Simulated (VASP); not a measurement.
# Tm (Fm-3m) in VASP: notebook, part 7 of 7

VASP 6.6.1. The steps go on from the part before.

**91. Equation of state, PBEsol, collinear spin, ferromagnetic start, 29.16 Å³/atom**

Input file INCAR:

```
SYSTEM = Tm
PREC = Accurate
ENCUT = 450
EDIFF = 1E-6
ISMEAR = 1
SIGMA = 0.1
LREAL = .FALSE.
LASPH = .TRUE.
NELM = 100
ALGO = Normal
ISIF = 2
LWAVE = .FALSE.
LCHARG = .FALSE.
ISPIN = 2
MAGMOM = 2
LORBIT = 11
LMAXMIX = 6
GGA = PS
ADDGRID = .FALSE.
```

Input file KPOINTS:

```
Automatic mesh
0
G
  10 10 10
  0 0 0
```

Input file POSCAR:

```
Tm
1.0
    0.0000000000      2.4430942696      2.4430942696
    2.4430942696      0.0000000000      2.4430942696
    2.4430942696      2.4430942696      0.0000000000
Tm
1
Direct
    0.0000000000      0.0000000000      0.0000000000
```

Started as:

```sh
cat potpaw_PBE.64/Tm/POTCAR > POTCAR
mpirun -np 1 vasp_std > vasp.out
```

Wall time 59 s (1 thread of Intel Xeon Platinum 8375C at 2.90GHz (Ice Lake), shared host); peak memory 0.17 GiB.

The run converged, but some of its settings lie outside the range that counts as converged, so its numbers aren't taken as properties of the crystal.

What came out:

| Item | Value |
| --- | --- |
| Free energy | -4.3136 eV |
| Pressure | 1.0 GPa |
| Band gap on the k mesh | none (metal or under the smearing width) |
| Net moment | 1.07 μB per cell |
| Site moments | Tm +1.19 μB |
| Valence electrons inside the program's atomic spheres | Tm 21.09 |

Caveat: the magnetic or orbital state may not be the lowest; the PAW data sets were made with another functional, which shifts forces and pressure a little; spin-orbit coupling is left out, which moves the levels of the heavy elements.

**92. Equation of state, PBEsol, collinear spin, ferromagnetic start, 30.97 Å³/atom**

INCAR is that of step 91.

KPOINTS is that of step 91.

Input file POSCAR:

```
Tm
1.0
    0.0000000000      2.4924630105      2.4924630105
    2.4924630105      0.0000000000      2.4924630105
    2.4924630105      2.4924630105      0.0000000000
Tm
1
Direct
    0.0000000000      0.0000000000      0.0000000000
```

Started as:

```sh
cat potpaw_PBE.64/Tm/POTCAR > POTCAR
mpirun -np 1 vasp_std > vasp.out
```

Wall time 61 s (1 thread of Intel Xeon Platinum 8375C at 2.90GHz (Ice Lake), shared host); peak memory 0.17 GiB.

These settings aren't checked as converged: the numbers below hold their error.

Results:

```yaml
Free_energy: -4.3233 eV
Pressure: -0.5 GPa
Band_gap_on_the_k_mesh: none (metal or under the smearing width)
Net_moment: 1.00 μB per cell
Site_moments: Tm +1.16 μB
Valence_electrons_inside_the_program's_atomic_spheres: Tm 21.05
```

Caveat: the magnetic or orbital state may not be the lowest; the PAW data sets were made with another functional, which shifts forces and pressure a little; spin-orbit coupling is left out, which moves the levels of the heavy elements.

**93. Equation of state, PBEsol, collinear spin, ferromagnetic start, 29.16 Å³/atom**

INCAR, as its differences from that of step 92:

```diff
@@ -5,3 +5,3 @@
 ISMEAR = 1
-SIGMA = 0.1
+SIGMA = 0.05
 LREAL = .FALSE.
```

KPOINTS is that of step 92.

Input file POSCAR:

```
Tm
1.0
    0.0000000000      2.4430942696      2.4430942696
    2.4430942696      0.0000000000      2.4430942696
    2.4430942696      2.4430942696      0.0000000000
Tm
1
Direct
    0.0000000000      0.0000000000      0.0000000000
```

Potentials or basis: VASP PAW PBE potentials, release 64 (Tm).

Started as:

```sh
cat potpaw_PBE.64/Tm/POTCAR > POTCAR
mpirun -np 1 vasp_std > vasp.out
```

It took 88 s on 1 thread of Intel Xeon Platinum 8375C at 2.90GHz (Ice Lake), shared host; peak memory 0.17 GiB.

These settings aren't checked as converged: the numbers below hold their error.

What came out:

* Free energy: -4.3095 eV
* Pressure: 1.1 GPa
* Band gap on the k mesh: none (metal or under the smearing width)
* Net moment: 1.08 μB per cell
* Site moments: Tm +1.20 μB
* Valence electrons inside the program's atomic spheres: Tm 21.09

Caveat: the magnetic or orbital state may not be the lowest; the PAW data sets were made with another functional, which shifts forces and pressure a little; spin-orbit coupling is left out, which moves the levels of the heavy elements.

**94. Equation of state, PBEsol, collinear spin, ferromagnetic start, 30.97 Å³/atom**

INCAR is that of step 93.

KPOINTS is that of step 93.

Input file POSCAR:

```
Tm
1.0
    0.0000000000      2.4924630105      2.4924630105
    2.4924630105      0.0000000000      2.4924630105
    2.4924630105      2.4924630105      0.0000000000
Tm
1
Direct
    0.0000000000      0.0000000000      0.0000000000
```

Started as:

```sh
cat potpaw_PBE.64/Tm/POTCAR > POTCAR
mpirun -np 1 vasp_std > vasp.out
```

Run time: 63 s. Hardware: 1 thread of Intel Xeon Platinum 8375C at 2.90GHz (Ice Lake), shared host; peak memory 0.17 GiB.

The run converged, but some of its settings lie outside the range that counts as converged, so its numbers aren't taken as properties of the crystal.

What came out:

```yaml
Free_energy: -4.3193 eV
Pressure: -0.3 GPa
Band_gap_on_the_k_mesh: none (metal or under the smearing width)
Net_moment: 1.01 μB per cell
Site_moments: Tm +1.17 μB
Valence_electrons_inside_the_program's_atomic_spheres: Tm 21.05
```

Caveat: the magnetic or orbital state may not be the lowest; the PAW data sets were made with another functional, which shifts forces and pressure a little; spin-orbit coupling is left out, which moves the levels of the heavy elements.

**95. Equation of state, PBEsol, collinear spin, ferromagnetic start, 29.16 Å³/atom**

INCAR, as its differences from that of step 94:

```diff
@@ -5,3 +5,3 @@
 ISMEAR = 1
-SIGMA = 0.05
+SIGMA = 0.02
 LREAL = .FALSE.
```

KPOINTS is that of step 94.

Input file POSCAR:

```
Tm
1.0
    0.0000000000      2.4430942696      2.4430942696
    2.4430942696      0.0000000000      2.4430942696
    2.4430942696      2.4430942696      0.0000000000
Tm
1
Direct
    0.0000000000      0.0000000000      0.0000000000
```

Started as:

```sh
cat potpaw_PBE.64/Tm/POTCAR > POTCAR
mpirun -np 1 vasp_std > vasp.out
```

Wall time 75 s (1 thread of Intel Xeon Platinum 8375C at 2.90GHz (Ice Lake), shared host); peak memory 0.17 GiB.

The run converged, but some of its settings lie outside the range that counts as converged, so its numbers aren't taken as properties of the crystal.

What came out:

* Free energy: -4.3081 eV
* Pressure: 1.1 GPa
* Band gap on the k mesh: none (metal or under the smearing width)
* Net moment: 1.07 μB per cell
* Site moments: Tm +1.19 μB
* Valence electrons inside the program's atomic spheres: Tm 21.09

Caveat: the magnetic or orbital state may not be the lowest; the PAW data sets were made with another functional, which shifts forces and pressure a little; spin-orbit coupling is left out, which moves the levels of the heavy elements.

**96. Equation of state, PBEsol, collinear spin, ferromagnetic start, 30.97 Å³/atom**

INCAR is that of step 95.

KPOINTS is that of step 95.

Input file POSCAR:

```
Tm
1.0
    0.0000000000      2.4924630105      2.4924630105
    2.4924630105      0.0000000000      2.4924630105
    2.4924630105      2.4924630105      0.0000000000
Tm
1
Direct
    0.0000000000      0.0000000000      0.0000000000
```

Potentials or basis: VASP PAW PBE potentials, release 64 (Tm).

Started as:

```sh
cat potpaw_PBE.64/Tm/POTCAR > POTCAR
mpirun -np 1 vasp_std > vasp.out
```

Run time: 79 s. Hardware: 1 thread of Intel Xeon Platinum 8375C at 2.90GHz (Ice Lake), shared host; peak memory 0.17 GiB.

The run converged, but some of its settings lie outside the range that counts as converged, so its numbers aren't taken as properties of the crystal.

What came out:

```
Free energy                                           : -4.3180 eV
Pressure                                              : -0.5 GPa
Band gap on the k mesh                                : none (metal or under the smearing width)
Net moment                                            : 1.00 μB per cell
Site moments                                          : Tm +1.16 μB
Valence electrons inside the program's atomic spheres : Tm 21.05
```

Caveat: the magnetic or orbital state may not be the lowest; the PAW data sets were made with another functional, which shifts forces and pressure a little; spin-orbit coupling is left out, which moves the levels of the heavy elements.

**97. Equation of state, PBEsol, collinear spin, ferromagnetic start, 29.16 Å³/atom**

INCAR, as its differences from that of step 96:

```diff
@@ -4,4 +4,4 @@
 EDIFF = 1E-6
-ISMEAR = 1
-SIGMA = 0.02
+ISMEAR = -5
+SIGMA = 0.2
 LREAL = .FALSE.
```

KPOINTS is that of step 96.

Input file POSCAR:

```
Tm
1.0
    0.0000000000      2.4430942696      2.4430942696
    2.4430942696      0.0000000000      2.4430942696
    2.4430942696      2.4430942696      0.0000000000
Tm
1
Direct
    0.0000000000      0.0000000000      0.0000000000
```

Started as:

```sh
cat potpaw_PBE.64/Tm/POTCAR > POTCAR
mpirun -np 1 vasp_std > vasp.out
```

It took 1.7 min on 1 thread of Intel Xeon Platinum 8375C at 2.90GHz (Ice Lake), shared host; peak memory 0.17 GiB.

These settings aren't checked as converged: the numbers below hold their error.

Results:

```
Free energy                                           : -4.3082 eV
Pressure                                              : 1.2 GPa
Band gap on the k mesh                                : none (metal or under the smearing width)
Net moment                                            : 1.04 μB per cell
Site moments                                          : Tm +1.18 μB
Valence electrons inside the program's atomic spheres : Tm 21.09
```

Caveat: the magnetic or orbital state may not be the lowest; the PAW data sets were made with another functional, which shifts forces and pressure a little; spin-orbit coupling is left out, which moves the levels of the heavy elements; tetrahedron occupations give inexact forces and stress in metals.

**98. Equation of state, PBEsol, collinear spin, ferromagnetic start, 30.97 Å³/atom**

INCAR is that of step 97.

KPOINTS is that of step 97.

Input file POSCAR:

```
Tm
1.0
    0.0000000000      2.4924630105      2.4924630105
    2.4924630105      0.0000000000      2.4924630105
    2.4924630105      2.4924630105      0.0000000000
Tm
1
Direct
    0.0000000000      0.0000000000      0.0000000000
```

Started as:

```sh
cat potpaw_PBE.64/Tm/POTCAR > POTCAR
mpirun -np 1 vasp_std > vasp.out
```

It took 94 s on 1 thread of Intel Xeon Platinum 8375C at 2.90GHz (Ice Lake), shared host; peak memory 0.18 GiB.

The run converged, but some of its settings lie outside the range that counts as converged, so its numbers aren't taken as properties of the crystal.

Results:

| Quantity | Value |
| --- | --- |
| Free energy | -4.3181 eV |
| Pressure | -0.8 GPa |
| Band gap on the k mesh | none (metal or under the smearing width) |
| Net moment | 1.01 μB per cell |
| Site moments | Tm +1.16 μB |
| Valence electrons inside the program's atomic spheres | Tm 21.05 |

Caveat: the magnetic or orbital state may not be the lowest; the PAW data sets were made with another functional, which shifts forces and pressure a little; spin-orbit coupling is left out, which moves the levels of the heavy elements; tetrahedron occupations give inexact forces and stress in metals.

**99. Equation of state, PBEsol, collinear spin, ferromagnetic start, 29.16 Å³/atom**

INCAR, as its differences from that of step 98:

```diff
@@ -4,3 +4,3 @@
 EDIFF = 1E-6
-ISMEAR = -5
+ISMEAR = 0
 SIGMA = 0.2
```

KPOINTS is that of step 98.

Input file POSCAR:

```
Tm
1.0
    0.0000000000      2.4430942696      2.4430942696
    2.4430942696      0.0000000000      2.4430942696
    2.4430942696      2.4430942696      0.0000000000
Tm
1
Direct
    0.0000000000      0.0000000000      0.0000000000
```

Potentials or basis: VASP PAW PBE potentials, release 64 (Tm).

Started as:

```sh
cat potpaw_PBE.64/Tm/POTCAR > POTCAR
mpirun -np 1 vasp_std > vasp.out
```

It took 1.8 min on 1 thread of Intel Xeon Platinum 8375C at 2.90GHz (Ice Lake), shared host; peak memory 0.17 GiB.

The run converged, but some of its settings lie outside the range that counts as converged, so its numbers aren't taken as properties of the crystal.

Results:

- Free energy: -4.4132 eV
- Pressure: 1.7 GPa
- Band gap on the k mesh: none (metal or under the smearing width)
- Net moment: 1.09 μB per cell
- Site moments: Tm +1.20 μB
- Valence electrons inside the program's atomic spheres: Tm 21.09

Caveat: the magnetic or orbital state may not be the lowest; the PAW data sets were made with another functional, which shifts forces and pressure a little; spin-orbit coupling is left out, which moves the levels of the heavy elements.

**100. Equation of state, PBEsol, collinear spin, ferromagnetic start, 30.97 Å³/atom**

INCAR is that of step 99.

KPOINTS is that of step 99.

Input file POSCAR:

```
Tm
1.0
    0.0000000000      2.4924630105      2.4924630105
    2.4924630105      0.0000000000      2.4924630105
    2.4924630105      2.4924630105      0.0000000000
Tm
1
Direct
    0.0000000000      0.0000000000      0.0000000000
```

Started as:

```sh
cat potpaw_PBE.64/Tm/POTCAR > POTCAR
mpirun -np 1 vasp_std > vasp.out
```

Run time: 77 s. Hardware: 1 thread of Intel Xeon Platinum 8375C at 2.90GHz (Ice Lake), shared host; peak memory 0.17 GiB.

These settings aren't checked as converged: the numbers below hold their error.

Results:

- Free energy: -4.4267 eV
- Pressure: 0.1 GPa
- Band gap on the k mesh: none (metal or under the smearing width)
- Net moment: 1.07 μB per cell
- Site moments: Tm +1.19 μB
- Valence electrons inside the program's atomic spheres: Tm 21.06

Caveat: the magnetic or orbital state may not be the lowest; the PAW data sets were made with another functional, which shifts forces and pressure a little; spin-orbit coupling is left out, which moves the levels of the heavy elements.

**101. Equation of state, PBEsol, collinear spin, ferromagnetic start, 29.16 Å³/atom**

INCAR, as its differences from that of step 100:

```diff
@@ -4,3 +4,3 @@
 EDIFF = 1E-6
-ISMEAR = 0
+ISMEAR = -1
 SIGMA = 0.2
```

KPOINTS is that of step 100.

Input file POSCAR:

```
Tm
1.0
    0.0000000000      2.4430942696      2.4430942696
    2.4430942696      0.0000000000      2.4430942696
    2.4430942696      2.4430942696      0.0000000000
Tm
1
Direct
    0.0000000000      0.0000000000      0.0000000000
```

Started as:

```sh
cat potpaw_PBE.64/Tm/POTCAR > POTCAR
mpirun -np 1 vasp_std > vasp.out
```

Run time: 48 s. Hardware: 1 thread of Intel Xeon Platinum 8375C at 2.90GHz (Ice Lake), shared host; peak memory 0.17 GiB.

The run converged, but some of its settings lie outside the range that counts as converged, so its numbers aren't taken as properties of the crystal.

What came out:

| Property | Result |
| --- | --- |
| Free energy | -4.8116 eV |
| Pressure | 1.4 GPa |
| Band gap on the k mesh | none (metal or under the smearing width) |
| Net moment | 1.23 μB per cell |
| Site moments | Tm +1.25 μB |
| Valence electrons inside the program's atomic spheres | Tm 21.08 |

Caveat: the magnetic or orbital state may not be the lowest; the PAW data sets were made with another functional, which shifts forces and pressure a little; spin-orbit coupling is left out, which moves the levels of the heavy elements.

**102. Equation of state, PBEsol, collinear spin, ferromagnetic start, 30.97 Å³/atom**

INCAR is that of step 101.

KPOINTS is that of step 101.

Input file POSCAR:

```
Tm
1.0
    0.0000000000      2.4924630105      2.4924630105
    2.4924630105      0.0000000000      2.4924630105
    2.4924630105      2.4924630105      0.0000000000
Tm
1
Direct
    0.0000000000      0.0000000000      0.0000000000
```

Potentials or basis: VASP PAW PBE potentials, release 64 (Tm).

Started as:

```sh
cat potpaw_PBE.64/Tm/POTCAR > POTCAR
mpirun -np 1 vasp_std > vasp.out
```

Wall time 92 s (1 thread of Intel Xeon Platinum 8375C at 2.90GHz (Ice Lake), shared host); peak memory 0.17 GiB.

The run converged, but some of its settings lie outside the range that counts as converged, so its numbers aren't taken as properties of the crystal.

What came out:

| Item | Value |
| --- | --- |
| Free energy | -4.8330 eV |
| Pressure | 1.0 GPa |
| Band gap on the k mesh | none (metal or under the smearing width) |
| Net moment | 1.23 μB per cell |
| Site moments | Tm +1.25 μB |
| Valence electrons inside the program's atomic spheres | Tm 21.05 |

Caveat: the magnetic or orbital state may not be the lowest; the PAW data sets were made with another functional, which shifts forces and pressure a little; spin-orbit coupling is left out, which moves the levels of the heavy elements.

**103. Equation of state, PBEsol, collinear spin, ferromagnetic start, 29.16 Å³/atom**

INCAR, as its differences from that of step 102:

```diff
@@ -2,5 +2,5 @@
 PREC = Accurate
-ENCUT = 450
+ENCUT = 550
 EDIFF = 1E-6
-ISMEAR = -1
+ISMEAR = 1
 SIGMA = 0.2
```

KPOINTS is that of step 102.

Input file POSCAR:

```
Tm
1.0
    0.0000000000      2.4430942696      2.4430942696
    2.4430942696      0.0000000000      2.4430942696
    2.4430942696      2.4430942696      0.0000000000
Tm
1
Direct
    0.0000000000      0.0000000000      0.0000000000
```

Started as:

```sh
cat potpaw_PBE.64/Tm/POTCAR > POTCAR
mpirun -np 1 vasp_std > vasp.out
```

It took 2.5 min on 1 thread of Intel Xeon Platinum 8375C at 2.90GHz (Ice Lake), shared host; peak memory 0.2 GiB.

The run converged, but some of its settings lie outside the range that counts as converged, so its numbers aren't taken as properties of the crystal.

What came out:

```yaml
Free_energy: -4.3286 eV
Pressure: 1.7 GPa
Band_gap_on_the_k_mesh: none (metal or under the smearing width)
Net_moment: 1.05 μB per cell
Site_moments: Tm +1.18 μB
Valence_electrons_inside_the_program's_atomic_spheres: Tm 21.09
```

Caveat: the magnetic or orbital state may not be the lowest; the PAW data sets were made with another functional, which shifts forces and pressure a little; spin-orbit coupling is left out, which moves the levels of the heavy elements.

**104. Equation of state, PBEsol, collinear spin, ferromagnetic start, 30.97 Å³/atom**

INCAR is that of step 103.

KPOINTS is that of step 103.

Input file POSCAR:

```
Tm
1.0
    0.0000000000      2.4924630105      2.4924630105
    2.4924630105      0.0000000000      2.4924630105
    2.4924630105      2.4924630105      0.0000000000
Tm
1
Direct
    0.0000000000      0.0000000000      0.0000000000
```

Started as:

```sh
cat potpaw_PBE.64/Tm/POTCAR > POTCAR
mpirun -np 1 vasp_std > vasp.out
```

It took 1.7 min on 1 thread of Intel Xeon Platinum 8375C at 2.90GHz (Ice Lake), shared host; peak memory 0.21 GiB.

The run converged, but some of its settings lie outside the range that counts as converged, so its numbers aren't taken as properties of the crystal.

What came out:

* Free energy: -4.3395 eV
* Pressure: 0.6 GPa
* Band gap on the k mesh: none (metal or under the smearing width)
* Net moment: 1.01 μB per cell
* Site moments: Tm +1.17 μB
* Valence electrons inside the program's atomic spheres: Tm 21.05

Caveat: the magnetic or orbital state may not be the lowest; the PAW data sets were made with another functional, which shifts forces and pressure a little; spin-orbit coupling is left out, which moves the levels of the heavy elements.

**105. Equation of state, PBEsol, collinear spin, ferromagnetic start, 29.16 Å³/atom**

Input file INCAR:

```
PREC = Accurate
ENCUT = 900
EDIFF = 1E-8
ISMEAR = 1
SIGMA = 0.1
LREAL = False
LASPH = True
NELM = 100
ALGO = Normal
ISIF = 2
LWAVE = False
LCHARG = False
ISPIN = 2
MAGMOM = 2
LORBIT = 11
LMAXMIX = 6
GGA = PS
ADDGRID = False
```

Input file KPOINTS:

```
Automatic mesh
0
Gamma
  17 17 17
```

Input file POSCAR:

```
Tm
1.0
    0.0000000000      2.4430942696      2.4430942696
    2.4430942696      0.0000000000      2.4430942696
    2.4430942696      2.4430942696      0.0000000000
Tm
1
Direct
    0.0000000000      0.0000000000      0.0000000000
```

Potentials or basis: VASP PAW PBE potentials, release 64 (Tm).

Started as:

```sh
cat potpaw_PBE.64/Tm/POTCAR > POTCAR
mpirun -np 1 vasp_std > vasp.out
```

Run time: 36 min. Hardware: 1 thread of AMD EPYC, shared host; peak memory 0.46 GiB.

Results (log left out):

```yaml
Free_energy: -4.3218 eV
Pressure: 1.7 GPa
Band_gap_on_the_k_mesh: none (metal or under the smearing width)
Net_moment: 1.04 μB per cell
Site_moments: Tm +1.18 μB
Valence_electrons_inside_the_program's_atomic_spheres: Tm 21.09
```

Caveat: the magnetic or orbital state may not be the lowest; the PAW data sets were made with another functional, which shifts forces and pressure a little; spin-orbit coupling is left out, which moves the levels of the heavy elements.

**106. The reference run**

An earlier run on the cell as given: functional PBE; potentials or basis VASP PAW PBE potentials, release 64 (Tm); cutoff 520 eV; k mesh 9 × 9 × 9; occupations fermi-dirac, width 0.05 eV; collinear spin, ferromagnetic start; starting moments [2.0] μB.

- Pressure: 3.5 GPa
- Band gap on the k mesh: none (metal or under the smearing width)
- Net moment: 0.96 μB per cell
- Site moments: Tm +1.14 μB
- Valence electrons inside the program's atomic spheres: Tm 21.08
